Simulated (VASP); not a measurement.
# Zn3P (Pm-3m) in VASP: further runs, part 2 of 2

VASP 6.6.1. The steps go on from the part before.

### Step 5. Relaxation of cell and atoms, PBEsol

This run uses another cell than the first one, of 15.71 Å³/atom.

Contents of INCAR:

```
PREC     = Accurate       # precision mode
ENCUT    = 600            # plane-wave cutoff, eV
EDIFF    = 1E-6           # SCF threshold, eV
ISMEAR   = 0              # smearing method
SIGMA    = 0.1            # smearing width, eV
LREAL    = F              # projectors in reciprocal space
LASPH    = T              # aspherical terms in the spheres
NELM     = 100            # most SCF steps
ALGO     = Normal         # electronic algorithm
ISIF     = 3              # what is computed and relaxed
LWAVE    = F              # write WAVECAR
LCHARG   = F              # write CHGCAR
GGA      = PS             # functional
IBRION   = 2              # ionic algorithm
NSW      = 100            # ionic steps
EDIFFG   = -0.005         # ionic threshold
```

Contents of KPOINTS:

```
regular mesh
0
Gamma
  10 10 10
```

Contents of POSCAR:

```
Zn3P
1.0
    3.9755180000      0.0000000000      0.0000000000
    0.0000000000      3.9755180000      0.0000000000
    0.0000000000      0.0000000000      3.9755180000
Zn P
3 1
Direct
    0.0000000000      0.5000000000      0.5000000000
    0.5000000000      0.0000000000      0.5000000000
    0.5000000000      0.5000000000      0.0000000000
    0.0000000000      0.0000000000      0.0000000000
```

Potentials or basis: VASP PAW PBE potentials, release 64 (Zn, P).

Run with:

```console
> cat potpaw_PBE.64/Zn/POTCAR potpaw_PBE.64/P/POTCAR > POTCAR
> mpirun -np 1 vasp_std > vasp.out
```

OUTCAR:

```text
PREC = Accurate
   ENCUT = 600
   EDIFF = 1E-6
   ISMEAR = 0
   LREAL = F
   LASPH = T
   NELM = 100
   ISIF = 3
   GGA = PS
   IBRION = 2
   NSW = 100
   EDIFFG = -0.005

 ion  position               nearest neighbor table
   1  0.000  0.500  0.500-   2 2.81   3 2.81   4 2.81   3 2.81   4 2.81   2 2.81   4 2.81   4 2.81
                             2 2.81   3 2.81   3 2.81   2 2.81
   2  0.500  0.000  0.500-   1 2.81   3 2.81   4 2.81   3 2.81   4 2.81   1 2.81   3 2.81   3 2.81
                             1 2.81   4 2.81   4 2.81   1 2.81
   3  0.500  0.500  0.000-   1 2.81   2 2.81   4 2.81   1 2.81   2 2.81   2 2.81   4 2.81   2 2.81
                             1 2.81   4 2.81   1 2.81   4 2.81
   4  0.000  0.000  0.000-   1 2.81   2 2.81   3 2.81   1 2.81   2 2.81   1 2.81   3 2.81   1 2.81
                             2 2.81   3 2.81   2 2.81   3 2.81

  LATTYP: Found a simple cubic cell.
 ALAT       =     3.9755180000

  Lattice vectors:

 A1 = (   3.9755180000,   0.0000000000,   0.0000000000)
 A2 = (   0.0000000000,   3.9755180000,   0.0000000000)
 A3 = (   0.0000000000,   0.0000000000,   3.9755180000)

Analysis of symmetry for initial positions (statically):
=====================================================================
 Subroutine PRICEL returns:
 Original cell was already a primitive cell.

 Routine SETGRP: Setting up the symmetry group for a
 simple cubic supercell.

 Subroutine GETGRP returns: Found 48 space group operations
 (whereof 48 operations were pure point group operations)
 out of a pool of 48 trial point group operations.

The static configuration has the point symmetry O_h .

Analysis of symmetry for dynamics (positions and initial velocities):
=====================================================================
 Subroutine PRICEL returns:
 Original cell was already a primitive cell.

 Routine SETGRP: Setting up the symmetry group for a
 simple cubic supercell.

 Subroutine GETGRP returns: Found 48 space group operations
[... 135 lines left out ...]
   IVDW    =     0    specifies the selected vdW correction
   LEPSILON=     F    determine dielectric tensor
   LRPA    =     F    only Hartree local field effects (RPA)
 conjugate gradient relaxation of ions
 non-spin polarized calculation
 Gauss-broadening in eV      SIGMA  =   0.10
  energy-cutoff  :      600.00
  volume of cell :       62.83
 maximum number of plane-waves:      2176
 NGX is ok and might be reduce to    32
   NGX = 15   NGY = 15   NGZ = 15

--------------------------------------- Ionic step        1  -------------------------------------------

 number of electron      41.0000042 magnetization

 Free energy of the ion-electron system (eV)
  ---------------------------------------------------
  ext. energy  EPLUGINS =         0.00000000
  ---------------------------------------------------
  free energy    TOTEN  =        -9.80495018 eV

  energy without entropy =       -9.79865879  energy(sigma->0) =       -9.80180449

------------------------ aborting loop because EDIFF is reached ----------------------------------------

  FORCE on cell =-STRESS in cart. coord.  units (eV):
  Direction    XX          YY          ZZ          XY          YZ          ZX
  --------------------------------------------------------------------------------------
  -------------------------------------------------------------------------------------
  Total       -1.9951354     -1.9951354     -1.9951354      0.0000000      0.0000000     -0.0000000
  in kB      -50.8746909    -50.8746909    -50.8746909      0.0000000      0.0000000     -0.0000000
  external PRESSURE =     -50.8746909 kB  Pullay stress =       0.0000000 kB
[... 63 lines left out ...]
--------------------------------------- Ionic step        3  -------------------------------------------

 number of electron      40.9999976 magnetization

 Free energy of the ion-electron system (eV)
  ---------------------------------------------------
  ext. energy  EPLUGINS =         0.00000000
  ---------------------------------------------------
  free energy    TOTEN  =        -9.87030859 eV

  energy without entropy =       -9.86298452  energy(sigma->0) =       -9.86664656

 E-fermi :   4.9032     XC(G=0): -11.7686

 val. band max:        4.8957751070   @ k =   0.4000   0.1000   0.1000
 cond. band min:       4.9035672277   @ k =   0.4000   0.4000   0.4000
 fundamental gap:      0.0077921207
 Fermi energy:         4.9031766941

 k-point     1 :       0.0000    0.0000    0.0000
  band No.  band energies     occupation
      1      -8.2558      2.00000
      2      -3.7882      2.00000
      3      -3.3162      2.00000
      4      -3.3162      2.00000
      5      -3.3162      2.00000
      6      -3.2259      2.00000
[... 637 lines left out ...]
     23       7.3758      0.00000
     24       8.3014      0.00000

 [... further k-points ...]

------------------------ aborting loop because EDIFF is reached ----------------------------------------

  FORCE on cell =-STRESS in cart. coord.  units (eV):
  Direction    XX          YY          ZZ          XY          YZ          ZX
  --------------------------------------------------------------------------------------
  -------------------------------------------------------------------------------------
  Total        0.0161896      0.0161896      0.0161896      0.0000000     -0.0000000     -0.0000000
  in kB        0.4402297      0.4402297      0.4402297      0.0000000     -0.0000000     -0.0000000
  external PRESSURE =       0.4402297 kB  Pullay stress =       0.0000000 kB
[... 19 lines left out ...]
  FREE ENERGIE OF THE ION-ELECTRON SYSTEM (eV)
  ---------------------------------------------------
  free  energy   TOTEN  =        -9.8703085888 eV

  energy  without entropy=       -9.8629845229  energy(sigma->0) =       -9.86664656

 reached required accuracy - stopping structural energy minimisation
```

CONTCAR:

```text
Zn3P
   1.00000000000000
     3.8912527362446263    0.0000000000000000   -0.0000000000000000
     0.0000000000000000    3.8912527362446263   -0.0000000000000000
     0.0000000000000000    0.0000000000000000    3.8912527362446263
  Zn              P
     3     1
Direct
     0.0000000000000000    0.5000000000000000    0.5000000000000000
     0.5000000000000000    0.0000000000000000    0.5000000000000000
     0.5000000000000000    0.5000000000000000    0.0000000000000000
     0.0000000000000000    0.0000000000000000    0.0000000000000000

  0.00000000E+00  0.00000000E+00  0.00000000E+00
  0.00000000E+00  0.00000000E+00  0.00000000E+00
  0.00000000E+00  0.00000000E+00  0.00000000E+00
  0.00000000E+00  0.00000000E+00  0.00000000E+00
```

It took 64 s on 1 thread of Intel Xeon 6975P-C (Granite Rapids), shared host; peak memory 0.23 GiB.

Results:

* Free energy: -9.8703 eV
* Relaxed volume: 14.73 Å³/atom
* Relaxed cell: a = 3.891 Å, b = 3.891 Å, c = 3.891 Å, α = 90.00°, β = 90.00°, γ = 90.00°
* Space group after relaxing (to 0.1 Å): Pm-3m (No. 221)
* Energy gained by relaxing: 16.3 meV/atom
* Ionic steps: 3
* Pressure after relaxing: 0.0 GPa
* Band gap on the k mesh: zero (an odd number of electrons rules out a gap without spin polarisation)

Step by step:
| step | energy change (eV) | largest force (eV/Å) | pressure (GPa) | volume (Å³) |
| --- | --- | --- | --- | --- |
| 1 | 0.0000 | 0.0000 | -5.09 | 62.83 |
| 2 | -0.0640 | 0.0000 | 0.81 | 58.40 |
| 3 | -0.0654 | 0.0000 | 0.04 | 58.92 |

Final structure:
```xyz
4
Lattice="3.8913 0.0000 0.0000 0.0000 3.8913 0.0000 0.0000 0.0000 3.8913" Properties=species:S:1:pos:R:3 pbc="T T T"
Zn    0.0000    1.9456    1.9456
Zn    1.9456    0.0000    1.9456
Zn    1.9456    1.9456    0.0000
P     0.0000    0.0000    0.0000
```

Levels at points of the mesh, in eV from the Fermi level:
| k point | band 17 | band 18 | band 19 | band 20 | band 21 | band 22 | band 23 | band 24 |
| --- | --- | --- | --- | --- | --- | --- | --- | --- |
| (0.00, 0.00, 0.00) | -3.61 | -3.55 | -3.55 | -3.55 | 0.64 | 0.64 | 4.51 | 4.51 |
| (0.50, 0.00, 0.00) | -6.99 | -1.72 | -1.65 | -1.65 | 1.19 | 1.19 | 1.20 | 2.23 |
| (0.50, 0.50, 0.00) | -5.75 | -5.75 | -5.67 | -0.53 | 1.38 | 3.23 | 3.23 | 3.47 |
| (0.50, 0.50, 0.50) | -5.39 | -5.39 | -5.39 | -3.27 | -2.23 | -2.23 | -2.23 | 8.40 |

Caveat: the PAW data sets were made with another functional, which shifts forces and pressure a little.

### Step 6. Overview

```csv
task,cell,k mesh,cutoff (eV),smearing,gap on the mesh (eV),pressure (GPa)
single point,"a = 3.888 Å, 4 atoms",12 × 12 × 12,520,gaussian 0.15 eV,none,0.3
single point,"a = 3.888 Å, 4 atoms",14 × 14 × 14,520,gaussian 0.15 eV,none,0.3
single point,"a = 3.888 Å, 4 atoms",10 × 10 × 10,520,gaussian 0.1 eV,none,0.3
relaxation of cell and atoms,"relaxed from a = 3.976 Å, 4 atoms",10 × 10 × 10,600,gaussian 0.1 eV,none,0.0
```

Alike in all rows: level PBEsol; potentials or basis VASP PAW PBE potentials, release 64 (Zn, P); no spin polarisation.

Caveats: the PAW data sets were made with another functional, which shifts forces and pressure a little.

Total energies depend on the potentials used, so only differences within one code and one set of settings carry meaning.
